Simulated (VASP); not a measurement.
# MnV (R-3m) in VASP: single point with r2SCAN

Aim: the single point of MnV with r2SCAN.

Program: VASP 6.6.1. These are calculated values, not measurements. Logs are shortened: lines on timing, memory, paths and dates and some standing lists are left out, and cuts for length are marked.

### 1 The cell of the first run

The structure is trigonal, space group R-3m (No. 166). The conventional cell has a = 4.597 Å, b = 4.597 Å, c = 3.998 Å, α = 90.00°, β = 90.00°, γ = 120.00°. Mn (site symmetry -3m) has 2 V at 2.00 Å within 2.6 Å. Within 2.6 Å of V (site symmetry -3m) lie 2 Mn at 2.00 Å.

### 2 Single point, r2SCAN, collinear spin, ferrimagnetic start

Contents of POSCAR:

```
MnV
1.0
    2.9364768709     -0.3142355323     -0.3142355323
   -0.3142355323      2.9364768709     -0.3142355323
   -0.3142355323     -0.3142355323      2.9364768709
Mn V
1 1
Direct
    0.0000000000      0.0000000000      0.0000000000
    0.5000000000      0.5000000000      0.5000000000
```

Contents of INCAR.step1:

```
SYSTEM = MnV
  PREC = Accurate
  ENCUT = 520
  ISMEAR = 0
  SIGMA = 0.15
  LREAL = .FALSE.
  LASPH = .TRUE.
  NELM = 150
  ISPIN = 2
  MAGMOM = 2.31 -1.73
  LMAXMIX = 4
  NBANDS = 24
  GGA = PE
  ALGO = Normal
  EDIFF = 1E-4
  LWAVE = .TRUE.
  LCHARG = .FALSE.
  KPAR = 4
```

Contents of INCAR.step2:

```
SYSTEM = MnV
  PREC = Accurate
  ENCUT = 520
  EDIFF = 1E-6
  ISMEAR = 0
  SIGMA = 0.15
  LREAL = .FALSE.
  LASPH = .TRUE.
  NELM = 150
  ALGO = Normal
  ISIF = 2
  LWAVE = .FALSE.
  LCHARG = .FALSE.
  ISPIN = 2
  MAGMOM = 2.31 -1.73
  LORBIT = 11
  LMAXMIX = 4
  METAGGA = R2SCAN
  LMIXTAU = .TRUE.
  NBANDS = 24
  ISTART = 1
  KPAR = 4
```

Contents of KPOINTS:

```
Automatic mesh
0
G
  18 18 18
  0 0 0
```

Potentials or basis: VASP PAW PBE potentials, release 64 (Mn_pv, V_sv).

Run with:

```bash
$ cat potpaw_PBE.64/Mn_pv/POTCAR potpaw_PBE.64/V_sv/POTCAR > POTCAR
$ cp INCAR.step1 INCAR
$ mpirun -np 4 vasp_std > vasp.out
$ cp INCAR.step2 INCAR
$ mpirun -np 4 vasp_std > vasp.out
```

OUTCAR:

```text
SYSTEM = MnV
   PREC = Accurate
   ENCUT = 520
   EDIFF = 1E-6
   ISMEAR = 0
   LREAL = .FALSE.
   LASPH = .TRUE.
   NELM = 150
   ISIF = 2
   ISPIN = 2
   LORBIT = 11
   METAGGA = R2SCAN
   ISTART = 1

 ion  position               nearest neighbor table
   1  0.000  0.000  0.000-   2 2.00   2 2.00   2 2.74   2 2.74   2 2.74   2 2.74   2 2.74   2 2.74

   2  0.500  0.500  0.500-   1 2.00   1 2.00   1 2.74   1 2.74   1 2.74   1 2.74   1 2.74   1 2.74

  LATTYP: Found a trigonal (rhomboedric) cell.
 ALAT       =     2.9699131894
 COS(alpha) =    -0.1980352222

  Lattice vectors:

 A1 = (   2.9364768709,  -0.3142355323,  -0.3142355323)
 A2 = (  -0.3142355323,   2.9364768709,  -0.3142355323)
 A3 = (  -0.3142355323,  -0.3142355323,   2.9364768709)

Analysis of symmetry for initial positions (statically):
=====================================================================
 Subroutine PRICEL returns:
 Original cell was already a primitive cell.

 Routine SETGRP: Setting up the symmetry group for a
 trigonal (rhombohedral) supercell.

 Subroutine GETGRP returns: Found 12 space group operations
 (whereof 12 operations were pure point group operations)
 out of a pool of 12 trial point group operations.

The static configuration has the point symmetry D_3d.

Analysis of symmetry for dynamics (positions and initial velocities):
=====================================================================
 Subroutine PRICEL returns:
 Original cell was already a primitive cell.

 Routine SETGRP: Setting up the symmetry group for a
 trigonal (rhombohedral) supercell.

 Subroutine GETGRP returns: Found 12 space group operations
 (whereof 12 operations were pure point group operations)
 out of a pool of 12 trial point group operations.

The dynamic configuration has the point symmetry D_3d.

Analysis of structural, dynamic, and magnetic symmetry:
=====================================================================
 Subroutine PRICEL returns:
 Original cell was already a primitive cell.

 Routine SETGRP: Setting up the symmetry group for a
 trigonal (rhombohedral) supercell.

 Subroutine GETGRP returns: Found 12 space group operations
 (whereof 12 operations were pure point group operations)
 out of a pool of 12 trial point group operations.

The overall configuration has the point symmetry D_3d.

 Subroutine INISYM returns: Found 12 space group operations
 (whereof 12 operations are pure point group operations),
 and found     1 'primitive' translations

[... 116 lines left out ...]
  Fermi-wavevector in a.u.,A,eV,Ry     =   1.672379  3.160337 38.053459  2.796850
  Thomas-Fermi vector in A             =   2.757536
   LORBIT       =     11    0 simple, 1 ext, 2 COOP (PROOUT), +10 PAW based schemes
   METAGGA = R2SCAN    functional components
   LHFCALC =     F    Hartree Fock is set to
   AEXX    =    0.0000 exact exchange contribution
   IVDW    =     0    specifies the selected vdW correction
   LEPSILON=     F    determine dielectric tensor
   LRPA    =     F    only Hartree local field effects (RPA)
 spin polarized calculation
 Gauss-broadening in eV      SIGMA  =   0.15
  energy-cutoff  :      520.00
  volume of cell :       24.39
 maximum number of plane-waves:       675
 NGX is ok and might be reduce to    24
   NGX = 11   NGY = 11   NGZ = 11

 number of electron      26.0000001 magnetization      -0.0008062

 number of electron      26.0000001 magnetization       0.0001352

 Free energy of the ion-electron system (eV)
  ---------------------------------------------------
  ext. energy  EPLUGINS =         0.00000000
  ---------------------------------------------------
  free energy    TOTEN  =       -27.71962401 eV

  energy without entropy =      -27.70166536  energy(sigma->0) =      -27.71064469

 E-fermi :  10.4839     XC(G=0): -14.4681

 val. band max:       10.4822774596   @ k =  -0.2222  -0.2778   0.0556
 cond. band min:      10.4839341358   @ k =  -0.2222  -0.2222   0.0556
 fundamental gap:      0.0016566762
 Fermi energy:        10.4839195773

 spin component 1

 k-point     1 :       0.0000    0.0000    0.0000
  band No.  band energies     occupation
      1     -56.6993      1.00000
      2     -39.9838      1.00000
      3     -39.2227      1.00000
      4     -39.2227      1.00000
      5     -29.3181      1.00000
      6     -29.2390      1.00000
[... 637 lines left out ...]
     23      28.3448      0.00000
     24      29.7311      0.00000

 [... further k-points ...]

 spin component 2

 k-point     1 :       0.0000    0.0000    0.0000
  band No.  band energies     occupation
      1     -56.6997      1.00000
      2     -39.9833      1.00000
      3     -39.2221      1.00000
      4     -39.2221      1.00000
      5     -29.3184      1.00000
      6     -29.2393      1.00000
[... 637 lines left out ...]
     23      28.3447      0.00000
     24      29.7310      0.00000

 [... further k-points ...]

------------------------ aborting loop because EDIFF is reached ----------------------------------------

  FORCE on cell =-STRESS in cart. coord.  units (eV):
  Direction    XX          YY          ZZ          XY          YZ          ZX
  --------------------------------------------------------------------------------------
  -------------------------------------------------------------------------------------
  Total        1.2986787      1.2986787      1.2986787      4.6082330      4.6082330      4.6082330
  in kB       85.3136072     85.3136072     85.3136072    302.7269054    302.7269054    302.7269054
  external PRESSURE =      85.3136072 kB  Pullay stress =       0.0000000 kB

 VOLUME and BASIS-vectors are now :
 -----------------------------------------------------------------------------
  energy-cutoff  :      520.00
  volume of cell :       24.39
      direct lattice vectors                 reciprocal lattice vectors
     2.936476871 -0.314235532 -0.314235532     0.349508075  0.041883199  0.041883199
    -0.314235532  2.936476871 -0.314235532     0.041883199  0.349508075  0.041883199
    -0.314235532 -0.314235532  2.936476871     0.041883199  0.041883199  0.349508075

 POSITION                                       TOTAL-FORCE (eV/Angst)
 -----------------------------------------------------------------------------------
      0.00000      0.00000      0.00000         0.000000     -0.000000      0.000000
      1.15400      1.15400      1.15400        -0.000000      0.000000     -0.000000
 -----------------------------------------------------------------------------------
    total drift:                                0.000000      0.000000     -0.000000

  FREE ENERGIE OF THE ION-ELECTRON SYSTEM (eV)
  ---------------------------------------------------
  free  energy   TOTEN  =       -27.7196240130 eV

  energy  without entropy=      -27.7016653635  energy(sigma->0) =      -27.71064469

 total charge

# of ion       s       p       d       tot
------------------------------------------
    1        0.427   6.341   5.410  12.178
    2        2.337   6.270   3.259  11.866
--------------------------------------------------
tot          2.764  12.612   8.669  24.044

 magnetization (x)

# of ion       s       p       d       tot
------------------------------------------
    1        0.000  -0.000   0.000   0.000
    2       -0.000  -0.000  -0.000  -0.000
--------------------------------------------------
tot         -0.000  -0.000   0.000   0.000
```

OUTCAR.step1:

```text
SYSTEM = MnV
   PREC = Accurate
   ENCUT = 520
   ISMEAR = 0
   LREAL = .FALSE.
   LASPH = .TRUE.
[... 1541 lines left out ...]
      0.00000      0.00000      0.00000         0.000000     -0.000000     -0.000000
      1.15400      1.15400      1.15400        -0.000000      0.000000      0.000000
 -----------------------------------------------------------------------------------
    total drift:                                0.000000      0.000000     -0.000000

  FREE ENERGIE OF THE ION-ELECTRON SYSTEM (eV)
  ---------------------------------------------------
  free  energy   TOTEN  =       -17.1500487883 eV

  energy  without entropy=      -17.1299689141  energy(sigma->0) =      -17.14000885
```

OSZICAR.step1:

```text
N       E                     dE             d eps       ncg     rms          rms(c)
DAV:   1     0.288298844602E+03    0.28830E+03   -0.14804E+04 56952   0.135E+03
DAV:   2    -0.860288250494E+01   -0.29690E+03   -0.28509E+03 57360   0.417E+02
DAV:   3    -0.184189867894E+02   -0.98161E+01   -0.97802E+01 61448   0.887E+01
DAV:   4    -0.185037332055E+02   -0.84746E-01   -0.84741E-01 62248   0.821E+00
DAV:   5    -0.185051649079E+02   -0.14317E-02   -0.14317E-02 62256   0.104E+00    0.265E+01
DAV:   6    -0.171094819754E+02    0.13957E+01   -0.43822E+00 58152   0.254E+01    0.770E+00
DAV:   7    -0.178446276950E+02   -0.73515E+00   -0.56440E+00 61896   0.129E+01    0.130E+01
DAV:   8    -0.171409873844E+02    0.70364E+00   -0.57193E+00 61496   0.130E+01    0.472E+00
DAV:   9    -0.171354592731E+02    0.55281E-02   -0.12018E-01 59432   0.232E+00    0.181E+00
DAV:  10    -0.171381843980E+02   -0.27251E-02   -0.56201E-02 65080   0.141E+00    0.497E-01
DAV:  11    -0.171414594546E+02   -0.32751E-02   -0.16653E-02 61584   0.546E-01    0.392E-01
DAV:  12    -0.171446411663E+02   -0.31817E-02   -0.24147E-02 64200   0.627E-01    0.308E-01
DAV:  13    -0.171467385175E+02   -0.20974E-02   -0.16336E-02 66216   0.497E-01    0.221E-01
DAV:  14    -0.171485015501E+02   -0.17630E-02   -0.21216E-02 63832   0.558E-01    0.158E-01
DAV:  15    -0.171498833950E+02   -0.13818E-02   -0.47464E-02 63408   0.852E-01    0.826E-02
DAV:  16    -0.171499700857E+02   -0.86691E-04   -0.11020E-03 56024   0.260E-01    0.885E-02
DAV:  17    -0.171500487883E+02   -0.78703E-04   -0.97369E-04 42528   0.126E-01
   1 F= -.17150049E+02 E0= -.17140009E+02  d E =-.200799E-01  mag=     0.0008
```

Wall time 5.2 min (4 MPI ranks of Intel Xeon 6975P-C (Granite Rapids), shared host); peak memory 0.57 GiB.

Results:

- Free energy: -27.7196 eV
- Pressure: 8.5 GPa
- Band gap on the k mesh: zero (filled and empty bands overlap)
- Net moment: 0.00 μB per cell
- Valence electrons inside the program's atomic spheres: Mn 12.18; V 11.87

Stress tensor (GPa, compression positive):
```
 8.53 30.27 30.27
30.27  8.53 30.27
30.27 30.27  8.53
```

Levels at points of the mesh, in eV from the Fermi level:
Spin up:
```
           k point  band 11  band 12  band 13  band 14  band 15  band 16
(0.00, 0.00, 0.00)    -3.96    -1.18    -1.18     1.55     1.55     2.97
(0.50, 0.00, 0.00)    -1.66    -0.85    -0.59    -0.42     0.30     0.40
(0.50, 0.50, 0.00)    -2.82    -1.18     0.26     0.90     1.89     2.71
(0.50, 0.50, 0.50)    -2.97    -1.19    -0.69     0.45     0.45     1.86
```
Spin down:
| k point | band 11 | band 12 | band 13 | band 14 | band 15 | band 16 |
| --- | --- | --- | --- | --- | --- | --- |
| (0.00, 0.00, 0.00) | -3.96 | -1.18 | -1.18 | 1.55 | 1.55 | 2.97 |
| (0.50, 0.00, 0.00) | -1.66 | -0.85 | -0.59 | -0.42 | 0.30 | 0.40 |
| (0.50, 0.50, 0.00) | -2.82 | -1.18 | 0.26 | 0.90 | 1.89 | 2.71 |
| (0.50, 0.50, 0.50) | -2.97 | -1.19 | -0.69 | 0.45 | 0.45 | 1.86 |

Caveat: atoms lie so close that the PAW spheres overlap strongly, which falsifies energies and pressures; the cell stands under pressure; the moments typed at the start vanished in this run; the PAW data sets were made with another functional, which shifts forces and pressure a little.
